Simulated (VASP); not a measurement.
# Na8Cd4Cl15 (a cell with a defect) in VASP: notebook, part 2 of 2

VASP 6.6.1. Earlier steps stand in the parts before.

## 4. Single point, HSE06, collinear spin

Contents of POSCAR:

```
Na8Cd4Cl15
1.0
    6.9828177200      0.0000000000      0.0000000000
    0.0000000000     11.8686203700      0.0000000000
    0.0000000000      0.0000000000      7.8329796600
Na Cd Cl
8 4 15
Direct
    0.0610173400      0.7122547500      0.2500909800
    0.9184806900      0.2998162000      0.2504430600
    0.4302793200      0.1725271500      0.2503733400
    0.5669380000      0.8243104600      0.2501305400
    0.0693043500      0.6806087600      0.7502483400
    0.9285267300      0.3133015200      0.7502961300
    0.4228344400      0.2072482800      0.7505640300
    0.5601421700      0.7910461200      0.7500765600
    0.5110869200      0.5010682800      0.0225606400
   -0.0019006000      0.0017131900     -0.0064349800
    0.5120172700      0.5009379900      0.4776321500
   -0.0018149700      0.0018559500      0.5069162900
    0.8214000500      0.5297881800      0.2504207600
    0.1523689000      0.1955896100      0.0069613600
    0.8390933100      0.8099944600     -0.0031392400
    0.6415809000      0.3031729800      0.0039331900
    0.3463058100      0.6910659200      0.0136755200
    0.2293256400      0.9388966300      0.2502890200
    0.7650113500      0.0605991600      0.2503016000
    0.7202823400      0.5656258200      0.7503181800
    0.2694865400      0.4419461700      0.7500187000
    0.1528235600      0.1956673000      0.4938016800
    0.8395098800      0.8099023400      0.5034035300
    0.6419568800      0.3030756500      0.4972240400
    0.3468585000      0.6907657200      0.4863305300
    0.2355434200      0.9326141100      0.7501731100
    0.7709350400      0.0762166800      0.7502722900
```

Contents of INCAR.step1:

```
SYSTEM = Na8Cd4Cl15
  PREC = Accurate
  ENCUT = 520
  EDIFF = 1E-5
  ISMEAR = 0
  SIGMA = 0.01
  LREAL = Auto
  LASPH = .True.
  NELM = 150
  ALGO = Normal
  ISIF = 2
  LWAVE = .True.
  LCHARG = .False.
  ISPIN = 2
  MAGMOM = 0 0 0 0 0 0 0 0 0.08 0 0.08 0 0.04 0 0 0.04 0.04 0 0 0 0 0 0 0.04 0.04 0 0
  LORBIT = 11
  NUPDOWN = 1.0
  NBANDS = 128
  GGA = PE
  LUSENCCL = .False.
```

Contents of INCAR.step2:

```
SYSTEM = Na8Cd4Cl15
  PREC = Accurate
  ENCUT = 520
  EDIFF = 1E-7
  ISMEAR = 0
  SIGMA = 0.01
  LREAL = Auto
  LASPH = .True.
  NELM = 150
  ALGO = Normal
  ISIF = 2
  LWAVE = .False.
  LCHARG = .False.
  ISPIN = 2
  MAGMOM = 0 0 0 0 0 0 0 0 0.08 0 0.08 0 0.04 0 0 0.04 0.04 0 0 0 0 0 0 0.04 0.04 0 0
  LORBIT = 11
  NUPDOWN = 1.0
  GGA = PE
  LHFCALC = .True.
  HFSCREEN = 0.2079
  PRECFOCK = Fast
  NBANDS = 128
  ISTART = 1
  LUSENCCL = .False.
```

Contents of KPOINTS:

```
regular mesh
0
Gamma
  1 1 1
  0 0 0
```

Potentials or basis: VASP PAW PBE potentials, release 64 (Na_pv, Cd, Cl).

Run with:

```bash
cat potpaw_PBE.64/Na_pv/POTCAR potpaw_PBE.64/Cd/POTCAR potpaw_PBE.64/Cl/POTCAR > POTCAR
cp INCAR.step1 INCAR
mpirun -np 1 vasp_gam > vasp.out
cp INCAR.step2 INCAR
mpirun -np 1 vasp_gam > vasp.out
```

OUTCAR:

```text
SYSTEM = Na8Cd4Cl15
   PREC = Accurate
   ENCUT = 520
   EDIFF = 1E-7
   ISMEAR = 0
   LREAL = Auto
   LASPH = .True.
   NELM = 150
   ISIF = 2
   ISPIN = 2
   LORBIT = 11
   NUPDOWN = 1.0
   GGA = PE
   LHFCALC = .True.
   HFSCREEN = 0.2079
   PRECFOCK = Fast
   ISTART = 1

 ion  position               nearest neighbor table
   1  0.061  0.712  0.250-
   2  0.918  0.300  0.250-
   3  0.430  0.173  0.250-  19 2.69
   4  0.567  0.824  0.250-  18 2.72
   5  0.069  0.681  0.750-
   6  0.929  0.313  0.750-
   7  0.423  0.207  0.751-
   8  0.560  0.791  0.750-
   9  0.511  0.501  0.023-  16 2.52  17 2.53  20 2.70  21 2.81  13 2.83  11 3.56
  10  0.998  0.002  0.994-  15 2.53  14 2.54  27 2.63  26 2.66  19 2.68  18 2.68
  11  0.512  0.501  0.478-  24 2.52  25 2.53  20 2.70  21 2.81  13 2.82   9 3.56
  12  0.998  0.002  0.507-  23 2.53  22 2.54  27 2.63  26 2.66  19 2.68  18 2.68
  13  0.821  0.530  0.250-  11 2.82   9 2.83
  14  0.152  0.196  0.007-  10 2.54
  15  0.839  0.810  0.997-  10 2.53
  16  0.642  0.303  0.004-   9 2.52
  17  0.346  0.691  0.014-   9 2.53
  18  0.229  0.939  0.250-  12 2.68  10 2.68   4 2.72
  19  0.765  0.061  0.250-  12 2.68  10 2.68   3 2.69
  20  0.720  0.566  0.750-  11 2.70   9 2.70
[... 503 lines left out ...]
 VOLUME and BASIS-vectors are now :
 -----------------------------------------------------------------------------
  energy-cutoff  :      520.00
  volume of cell :      649.17
      direct lattice vectors                 reciprocal lattice vectors
     6.982817720  0.000000000  0.000000000     0.143208664  0.000000000  0.000000000
     0.000000000 11.868620370  0.000000000     0.000000000  0.084255791  0.000000000
     0.000000000  0.000000000  7.832979660     0.000000000  0.000000000  0.127665339

 POSITION                                       TOTAL-FORCE (eV/Angst)
 -----------------------------------------------------------------------------------
      0.42607      8.45348      1.95896         0.016608     -0.063147      0.002270
      6.41358      3.55840      1.96172         0.006634      0.038288     -0.001013
      3.00456      2.04766      1.96117         0.020370      0.029157     -0.000632
      3.95882      9.78343      1.95927        -0.025423     -0.019058      0.001832
      0.48394      8.07789      5.87668         0.019595     -0.033117     -0.003647
      6.48373      3.71846      5.87705        -0.003143      0.025977      0.002854
[... 19 lines left out ...]
      1.64476     11.06884      5.87609         0.116341      0.018127      0.001116
      5.38330      0.90459      5.87687        -0.113709     -0.037448     -0.000069
 -----------------------------------------------------------------------------------
    total drift:                               -0.003536     -0.002234     -0.001851

  FREE ENERGIE OF THE ION-ELECTRON SYSTEM (eV)
  ---------------------------------------------------
  free  energy   TOTEN  =       -95.8169375629 eV

  energy  without entropy=      -95.8169375629  energy(sigma->0) =      -95.81693756

 total charge

# of ion       s       p       d       tot
------------------------------------------
    1        0.042   5.987   0.000   6.029
    2        0.039   5.984   0.000   6.022
    3        0.039   5.983   0.000   6.022
    4        0.037   5.982   0.000   6.019
    5        0.032   5.977   0.000   6.009
    6        0.033   5.978   0.000   6.012
[... 19 lines left out ...]
   26        1.587   3.574   0.000   5.161
   27        1.588   3.576   0.000   5.165
--------------------------------------------------
tot         25.427 102.576  38.590 166.592

 magnetization (x)

# of ion       s       p       d       tot
------------------------------------------
    1        0.002   0.000   0.000   0.002
    2        0.001   0.000   0.000   0.001
    3        0.001   0.000   0.000   0.001
    4        0.001  -0.000   0.000   0.001
    5        0.001  -0.000   0.000   0.001
    6        0.002   0.000   0.000   0.002
[... 19 lines left out ...]
   26        0.002  -0.000   0.000   0.002
   27        0.002   0.000   0.000   0.002
--------------------------------------------------
tot          0.243   0.163   0.010   0.416
```

OSZICAR.step1:

```text
N       E                     dE             d eps       ncg     rms          rms(c)
DAV:   1     0.288383601744E+04    0.28838E+04   -0.10506E+05   512   0.179E+03
DAV:   2     0.447938461368E+03   -0.24359E+04   -0.23389E+04   560   0.478E+02
DAV:   3    -0.346054985639E+02   -0.48254E+03   -0.45926E+03   608   0.206E+02
DAV:   4    -0.826573280205E+02   -0.48052E+02   -0.47719E+02   656   0.593E+01
DAV:   5    -0.836681184023E+02   -0.10108E+01   -0.10075E+01   584   0.101E+01    0.178E+01
DAV:   6    -0.790114049572E+02    0.46567E+01   -0.85847E+00   640   0.145E+01    0.149E+01
DAV:   7    -0.787218392375E+02    0.28957E+00   -0.34068E+00   600   0.505E+00    0.953E+00
DAV:   8    -0.787290056408E+02   -0.71664E-02   -0.39217E-01   608   0.205E+00    0.271E+00
DAV:   9    -0.787401173289E+02   -0.11112E-01   -0.47458E-02   544   0.657E-01    0.802E-01
DAV:  10    -0.787462771041E+02   -0.61598E-02   -0.10754E-02   552   0.430E-01    0.335E-01
DAV:  11    -0.787482361202E+02   -0.19590E-02   -0.20954E-03   608   0.153E-01    0.157E-01
DAV:  12    -0.787495149585E+02   -0.12788E-02   -0.77233E-04   544   0.969E-02    0.662E-02
DAV:  13    -0.787499183983E+02   -0.40344E-03   -0.55413E-04   552   0.744E-02    0.268E-02
DAV:  14    -0.787499621437E+02   -0.43745E-04   -0.93431E-05   592   0.270E-02    0.210E-02
DAV:  15    -0.787499680747E+02   -0.59310E-05   -0.33078E-06   336   0.737E-03
   1 F= -.78749968E+02 E0= -.78749968E+02  d E =-.742713E-15  mag=     1.0002
```

Run time: 6.5 min. Hardware: 1 × NVIDIA H100 80GB with 1 thread of AMD EPYC 7R13 (Zen 3), shared host; peak memory 1.6 GiB.

What came out:

| Item | Value |
| --- | --- |
| Free energy | -95.8169 eV |
| Pressure | 1.7 GPa |
| Largest force | 0.229 eV/Å |
| Net moment | 1.00 μB per cell |
| Site moments | Na +0.00; Cd +0.11, +0.01 (each value once); Cl +0.03, +0.00, +0.04, -0.00 (each value once) μB |
| Valence electrons inside the program's atomic spheres | Na 6.03, 6.02, 6.01 (each value once); Cd 10.20; Cl 5.14, 5.19, 5.18, 5.17, 5.15, 5.16 (each value once) |

Forces in eV/Å, atoms in the order of the input:
```
Na   0.017 -0.063  0.002
Na   0.007  0.038 -0.001
Na   0.020  0.029 -0.001
Na  -0.025 -0.019  0.002
Na   0.020 -0.033 -0.004
Na  -0.003  0.026  0.003
Na   0.017  0.016 -0.001
Na  -0.013 -0.009 -0.002
Cd  -0.119 -0.051  0.188
Cd   0.005  0.014 -0.005
Cd  -0.122 -0.043 -0.187
Cd   0.001  0.010  0.006
Cl   0.192  0.045 -0.001
Cl   0.054  0.095  0.010
Cl  -0.061 -0.083  0.007
Cl   0.075 -0.150 -0.029
Cl  -0.069  0.166 -0.035
Cl   0.116  0.002 -0.002
Cl  -0.117 -0.009  0.001
Cl   0.143  0.015  0.002
Cl  -0.126 -0.013  0.002
Cl   0.050  0.093 -0.012
Cl  -0.063 -0.079 -0.004
Cl   0.073 -0.150  0.024
Cl  -0.074  0.169  0.036
Cl   0.116  0.018  0.001
Cl  -0.114 -0.037  0.000
```

Stress tensor (GPa, compression positive):
```
 0.75 -0.26  0.00
-0.26  2.41  0.00
 0.00  0.00  1.99
```

Caveat: the k points lie up to 0.90 Å⁻¹ apart, too coarse for converged energies, forces and pressures; the PAW data sets were made with another functional, which shifts forces and pressure a little; the total moment is fixed, so each spin has its own Fermi level and the state may be an excited one.
